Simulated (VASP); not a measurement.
# GaNi (Pm-3m) in VASP: single point with r2SCAN

Aim: the single point of GaNi with r2SCAN.

All numbers are computed with VASP 6.6.1; they aren't measurements. Logs are shortened: lines on timing, memory, paths and dates and some standing lists are left out, and cuts for length are marked.

**1. The cell of the first run**

Symmetry: Pm-3m, No. 221, cubic system. The conventional cell has a = 2.886 Å, b = 2.886 Å, c = 2.886 Å, α = 90.00°, β = 90.00°, γ = 90.00°. Ga (site symmetry m-3m) has 8 Ni at 2.50 Å and 6 Ga at 2.89 Å within 3.3 Å. Ni (site symmetry m-3m) has 8 Ga at 2.50 Å and 6 Ni at 2.89 Å within 3.3 Å.

**2. Single point, r2SCAN, collinear spin, ferromagnetic start**

POSCAR

```
GaNi
1.0
    2.8860000000      0.0000000000      0.0000000000
    0.0000000000      2.8860000000      0.0000000000
    0.0000000000      0.0000000000      2.8860000000
Ga Ni
1 1
Direct
    0.0000000000      0.0000000000      0.0000000000
    0.5000000000      0.5000000000      0.5000000000
```

INCAR.step1

```
SYSTEM = GaNi
ALGO = Normal
EDIFF = 1E-5
ENCUT = 660
GGA = PE
GGA_COMPAT = .FALSE.
ISMEAR = 0
ISPIN = 2
LASPH = .TRUE.
LCHARG = .FALSE.
LMAXMIX = 4
LREAL = .FALSE.
LWAVE = .TRUE.
MAGMOM = 0 2
NBANDS = 22
NELM = 200
PREC = Accurate
SIGMA = 0.1
```

INCAR.step2

```
SYSTEM = GaNi
ALGO = Normal
EDIFF = 1E-6
ENCUT = 660
GGA_COMPAT = .FALSE.
ISIF = 2
ISMEAR = 0
ISPIN = 2
ISTART = 1
LASPH = .TRUE.
LCHARG = .FALSE.
LMAXMIX = 4
LMIXTAU = .TRUE.
LORBIT = 11
LREAL = .FALSE.
LWAVE = .FALSE.
MAGMOM = 0 2
METAGGA = R2SCAN
NBANDS = 22
NELM = 200
PREC = Accurate
SIGMA = 0.1
```

KPOINTS

```
k-points
0
G
  6 6 6
  0 0 0
```

Potentials or basis: VASP PAW PBE potentials, release 64 (Ga_d, Ni).

Started as:

```bash
$ cat potpaw_PBE.64/Ga_d/POTCAR potpaw_PBE.64/Ni/POTCAR > POTCAR
$ cp INCAR.step1 INCAR
$ mpirun -np 1 vasp_std > vasp.out
$ cp INCAR.step2 INCAR
$ mpirun -np 1 vasp_std > vasp.out
```

OUTCAR:

```text
SYSTEM = GaNi
   EDIFF = 1E-6
   ENCUT = 660
   ISIF = 2
   ISMEAR = 0
   ISPIN = 2
   ISTART = 1
   LASPH = .TRUE.
   LORBIT = 11
   LREAL = .FALSE.
   METAGGA = R2SCAN
   NELM = 200
   PREC = Accurate

 ion  position               nearest neighbor table
   1  0.000  0.000  0.000-   2 2.50   2 2.50   2 2.50   2 2.50   2 2.50   2 2.50   2 2.50   2 2.50

   2  0.500  0.500  0.500-   1 2.50   1 2.50   1 2.50   1 2.50   1 2.50   1 2.50   1 2.50   1 2.50

  LATTYP: Found a simple cubic cell.
 ALAT       =     2.8860000000

  Lattice vectors:

 A1 = (   2.8860000000,   0.0000000000,   0.0000000000)
 A2 = (   0.0000000000,   2.8860000000,   0.0000000000)
 A3 = (   0.0000000000,   0.0000000000,   2.8860000000)

Analysis of symmetry for initial positions (statically):
=====================================================================
 Subroutine PRICEL returns:
 Original cell was already a primitive cell.

 Routine SETGRP: Setting up the symmetry group for a
 simple cubic supercell.

 Subroutine GETGRP returns: Found 48 space group operations
 (whereof 48 operations were pure point group operations)
 out of a pool of 48 trial point group operations.

The static configuration has the point symmetry O_h .

Analysis of symmetry for dynamics (positions and initial velocities):
=====================================================================
 Subroutine PRICEL returns:
 Original cell was already a primitive cell.

 Routine SETGRP: Setting up the symmetry group for a
 simple cubic supercell.

 Subroutine GETGRP returns: Found 48 space group operations
 (whereof 48 operations were pure point group operations)
 out of a pool of 48 trial point group operations.

The dynamic configuration has the point symmetry O_h .

Analysis of structural, dynamic, and magnetic symmetry:
=====================================================================
 Subroutine PRICEL returns:
 Original cell was already a primitive cell.

 Routine SETGRP: Setting up the symmetry group for a
 simple cubic supercell.

 Subroutine GETGRP returns: Found 48 space group operations
 (whereof 48 operations were pure point group operations)
 out of a pool of 48 trial point group operations.

The overall configuration has the point symmetry O_h .

 Subroutine INISYM returns: Found 48 space group operations
 (whereof 48 operations are pure point group operations),
 and found     1 'primitive' translations

----------------------------------------------------------------------------------------

                                     Primitive cell

  volume of cell :      24.0375

  direct lattice vectors                    reciprocal lattice vectors
     2.886000000  0.000000000  0.000000000     0.346500347  0.000000000  0.000000000
     0.000000000  2.886000000  0.000000000     0.000000000  0.346500347  0.000000000
     0.000000000  0.000000000  2.886000000     0.000000000  0.000000000  0.346500347

  length of vectors
     2.886000000  2.886000000  2.886000000     0.346500347  0.346500347  0.346500347

  position of ions in fractional coordinates (direct lattice)
     0.000000000  0.000000000  0.000000000
     0.500000000  0.500000000  0.500000000

  ion indices of the primitive-cell ions
   primitive index   ion index
                 1           1
                 2           2

----------------------------------------------------------------------------------------

 KPOINTS: k-points

Automatic generation of k-mesh.
 Grid dimensions read from file:
 generate k-points for:    6    6    6

 Generating k-lattice:

  Cartesian coordinates                     Fractional coordinates (reciprocal lattice)
     0.057750058  0.000000000  0.000000000     0.166666667  0.000000000  0.000000000
     0.000000000  0.057750058  0.000000000     0.000000000  0.166666667  0.000000000
     0.000000000  0.000000000  0.057750058     0.000000000  0.000000000  0.166666667

  Length of vectors
     0.057750058  0.057750058  0.057750058

  Shift w.r.t. Gamma in fractional coordinates (k-lattice)
     0.000000000  0.000000000  0.000000000

 Subroutine IBZKPT returns following result:
 ===========================================

 Found     20 irreducible k-points:

 Following reciprocal coordinates:
            Coordinates               Weight
  0.000000  0.000000  0.000000      1.000000
  0.166667  0.000000  0.000000      6.000000
  0.333333  0.000000  0.000000      6.000000
  0.500000  0.000000  0.000000      3.000000
  0.166667  0.166667  0.000000     12.000000
  0.333333  0.166667  0.000000     24.000000
[... 12 lines left out ...]
  0.500000  0.500000  0.333333      6.000000
  0.500000  0.500000  0.500000      1.000000
   k-points           NKPTS =     20   k-points in BZ     NKDIM =     20   number of bands    NBANDS=     22
   number of dos      NEDOS =    301   number of ions     NIONS =      2
   total plane-waves  NPLWV =  13824
   dimension x,y,z NGX =    24 NGY =   24 NGZ =   24
   dimension x,y,z NGXF=    48 NGYF=   48 NGZF=   48
   ions per type =               1   1
   NGX,Y,Z   is equivalent  to a cutoff of  13.83, 13.83, 13.83 a.u.
   NGXF,Y,Z  is equivalent  to a cutoff of  27.65, 27.65, 27.65 a.u.
 SYSTEM =  GaNi
   PREC   = accura    normal or accurate (medium, high low for compatibility)
   ISTART =      1    job   : 0-new  1-cont  2-samecut
   ICHARG =      0    charge: 1-file 2-atom 10-const
   ISPIN  =      2    spin polarized calculation?
   LNONCOLLINEAR =      F non collinear calculations
   LSORBIT =      F    spin-orbit coupling
   LASPH  =      T    aspherical Exc in radial PAW
   ENCUT  =  660.0 eV  48.51 Ry    6.96 a.u.   6.05  6.05  6.05*2*pi/ulx,y,z
   NELM   =    200;   NELMIN=  2; NELMDL=  0     # of ELM steps
   EDIFF  = 0.1E-05   stopping-criterion for ELM
   LREAL  =      F    real-space projection
   EDIFFG = 0.1E-04   stopping-criterion for IOM
   NSW    =      0    number of steps for IOM
   IBRION =     -1    ionic relax: 0-MD 1-quasi-New 2-CG
   NFREE  =      0    steps in history (QN), initial steepest desc. (CG)
   ISIF   =      2    stress and relaxation
   ISYM   =      2    0-nonsym 1-usesym 2-fastsym
   POTIM  = 0.5000    time-step for ionic-motion
   TEBEG  =    0.0;   TEEND  =   0.0 temperature during run
   PSTRESS=    0.0 pullay stress
   NELECT =      23.0000    total number of electrons
   NUPDOWN=      -1.0000    fix difference up-down
   EMIN   =  10.00;   EMAX   =-10.00  energy-range for DOS
   EFERMI =   0.00;   METHOD = LEGACY
   ISMEAR =     0;   SIGMA  =   0.10  broadening in eV -4-tet -1-fermi 0-gaus
   EFERMI_NEDOS =   21; number of points for ismear=-14 and -15
   IALGO  =     38    algorithm
   IMIX   =      4    mixing-type and parameters
     AMIX     =   0.40;   BMIX     =  1.00
     AMIX_MAG =   1.60;   BMIX_MAG =  1.00
  volume/ion in A,a.u.               =      12.02        81.11
  Fermi-wavevector in a.u.,A,eV,Ry     =   1.613198  3.048503 35.407925  2.602409
  Thomas-Fermi vector in A             =   2.708306
   LORBIT       =     11    0 simple, 1 ext, 2 COOP (PROOUT), +10 PAW based schemes
   METAGGA = R2SCAN    functional components
   LHFCALC =     F    Hartree Fock is set to
   AEXX    =    0.0000 exact exchange contribution
   IVDW    =     0    specifies the selected vdW correction
   LEPSILON=     F    determine dielectric tensor
   LRPA    =     F    only Hartree local field effects (RPA)
 spin polarized calculation
 Gauss-broadening in eV      SIGMA  =   0.10
  energy-cutoff  :      660.00
  volume of cell :       24.04
 maximum number of plane-waves:       952
   NGX = 13   NGY = 13   NGZ = 13

 number of electron      23.0000032 magnetization      -0.0000920

 Free energy of the ion-electron system (eV)
  ---------------------------------------------------
  ext. energy  EPLUGINS =         0.00000000
  ---------------------------------------------------
  free energy    TOTEN  =       -24.11735836 eV

  energy without entropy =      -24.10875198  energy(sigma->0) =      -24.11305517

 E-fermi :   9.2536     XC(G=0): -14.4316

 val. band max:        9.2533304703   @ k =   0.5000   0.3333   0.3333
 cond. band min:       9.5343033697   @ k =   0.3333   0.1667   0.1667
 fundamental gap:      0.2809728994
 Fermi energy:         9.2535682449

 spin component 1

 k-point     1 :       0.0000    0.0000    0.0000
  band No.  band energies     occupation
      1      -6.4866      1.00000
      2      -6.4866      1.00000
      3      -6.1322      1.00000
      4      -6.1322      1.00000
      5      -6.1322      1.00000
      6      -3.4390      1.00000
[... 14 lines left out ...]
     21      35.2046      0.00000
     22      35.2046      0.00000

 k-point     2 :       0.1667    0.0000    0.0000
  band No.  band energies     occupation
      1      -6.4730      1.00000
      2      -6.4198      1.00000
      3      -6.1581      1.00000
      4      -6.1581      1.00000
      5      -6.1267      1.00000
      6      -2.8937      1.00000
[... 14 lines left out ...]
     21      31.5102      0.00000
     22      34.6477      0.00000

 k-point     3 :       0.3333    0.0000    0.0000
  band No.  band energies     occupation
      1      -6.4458      1.00000
      2      -6.2955      1.00000
      3      -6.2096      1.00000
      4      -6.2096      1.00000
      5      -6.1158      1.00000
      6      -1.2684      1.00000
[... 14 lines left out ...]
     21      32.5246      0.00000
     22      36.5673      0.00000
[... 376 lines left out ...]
 k-point    19 :       0.5000    0.5000    0.3333
  band No.  band energies     occupation
      1      -6.4219      1.00000
      2      -6.3658      1.00000
      3      -6.3658      1.00000
      4      -6.0633      1.00000
      5      -5.9730      1.00000
      6       4.2424      1.00000
[... 14 lines left out ...]
     21      39.8683      0.00000
     22      43.8258      0.00000

 k-point    20 :       0.5000    0.5000    0.5000
  band No.  band energies     occupation
      1      -6.4047      1.00000
      2      -6.4047      1.00000
      3      -6.4047      1.00000
      4      -5.9713      1.00000
      5      -5.9713      1.00000
      6       4.8598      1.00000
[... 14 lines left out ...]
     21      45.7450      0.00000
     22      46.9823      0.00000
 Fermi energy:         9.2535682449

 spin component 2

 k-point     1 :       0.0000    0.0000    0.0000
  band No.  band energies     occupation
      1      -6.4866      1.00000
      2      -6.4866      1.00000
      3      -6.1322      1.00000
      4      -6.1322      1.00000
      5      -6.1322      1.00000
      6      -3.4390      1.00000
[... 14 lines left out ...]
     21      35.2046      0.00000
     22      35.2046      0.00000

 k-point     2 :       0.1667    0.0000    0.0000
  band No.  band energies     occupation
      1      -6.4730      1.00000
      2      -6.4198      1.00000
      3      -6.1581      1.00000
      4      -6.1581      1.00000
      5      -6.1267      1.00000
      6      -2.8937      1.00000
[... 14 lines left out ...]
     21      31.5102      0.00000
     22      34.6477      0.00000

 k-point     3 :       0.3333    0.0000    0.0000
  band No.  band energies     occupation
      1      -6.4458      1.00000
      2      -6.2955      1.00000
      3      -6.2096      1.00000
      4      -6.2096      1.00000
      5      -6.1158      1.00000
      6      -1.2684      1.00000
[... 14 lines left out ...]
     21      32.5246      0.00000
     22      36.5673      0.00000
[... 376 lines left out ...]
 k-point    19 :       0.5000    0.5000    0.3333
  band No.  band energies     occupation
      1      -6.4219      1.00000
      2      -6.3658      1.00000
      3      -6.3658      1.00000
      4      -6.0633      1.00000
      5      -5.9730      1.00000
      6       4.2423      1.00000
[... 14 lines left out ...]
     21      39.8683      0.00000
     22      43.8257      0.00000

 k-point    20 :       0.5000    0.5000    0.5000
  band No.  band energies     occupation
      1      -6.4047      1.00000
      2      -6.4047      1.00000
      3      -6.4047      1.00000
      4      -5.9713      1.00000
      5      -5.9713      1.00000
      6       4.8597      1.00000
[... 14 lines left out ...]
     21      45.7450      0.00000
     22      46.9823      0.00000

------------------------ aborting loop because EDIFF is reached ----------------------------------------

  FORCE on cell =-STRESS in cart. coord.  units (eV):
  Direction    XX          YY          ZZ          XY          YZ          ZX
  --------------------------------------------------------------------------------------
  -------------------------------------------------------------------------------------
  Total       -0.1389712     -0.1389712     -0.1389712      0.0000000      0.0000000     -0.0000000
  in kB       -9.2628876     -9.2628876     -9.2628876      0.0000000      0.0000000     -0.0000000
  external PRESSURE =      -9.2628876 kB  Pullay stress =       0.0000000 kB

 VOLUME and BASIS-vectors are now :
 -----------------------------------------------------------------------------
  energy-cutoff  :      660.00
  volume of cell :       24.04
      direct lattice vectors                 reciprocal lattice vectors
     2.886000000  0.000000000  0.000000000     0.346500347  0.000000000  0.000000000
     0.000000000  2.886000000  0.000000000     0.000000000  0.346500347  0.000000000
     0.000000000  0.000000000  2.886000000     0.000000000  0.000000000  0.346500347

 POSITION                                       TOTAL-FORCE (eV/Angst)
 -----------------------------------------------------------------------------------
      0.00000      0.00000      0.00000         0.000000      0.000000      0.000000
      1.44300      1.44300      1.44300         0.000000      0.000000      0.000000
 -----------------------------------------------------------------------------------
    total drift:                                0.000000      0.000000     -0.000000

  FREE ENERGIE OF THE ION-ELECTRON SYSTEM (eV)
  ---------------------------------------------------
  free  energy   TOTEN  =       -24.1173583556 eV

  energy  without entropy=      -24.1087519798  energy(sigma->0) =      -24.11305517

 total charge

# of ion       s       p       d       tot
------------------------------------------
    1        0.815   0.870  10.041  11.726
    2        0.441   0.495   8.510   9.445
--------------------------------------------------
tot          1.256   1.365  18.551  21.171

 magnetization (x)

# of ion       s       p       d       tot
------------------------------------------
    1       -0.000  -0.000  -0.000  -0.000
    2       -0.000  -0.000  -0.000  -0.000
--------------------------------------------------
tot         -0.000  -0.000  -0.000  -0.000
```

It took 1.7 min on 1 thread of Intel Xeon 8481C, shared host; peak memory 0.17 GiB.

What came out:

| Property | Result |
| --- | --- |
| Free energy | -24.1174 eV |
| Pressure | -0.9 GPa |
| Net moment | 0.00 μB per cell |
| Valence electrons inside the program's atomic spheres | Ga 11.73; Ni 9.45 |

Caveat: the k points lie up to 0.36 Å⁻¹ apart; the moments typed at the start vanished in this run; the PAW data sets were made with another functional, which shifts forces and pressure a little.
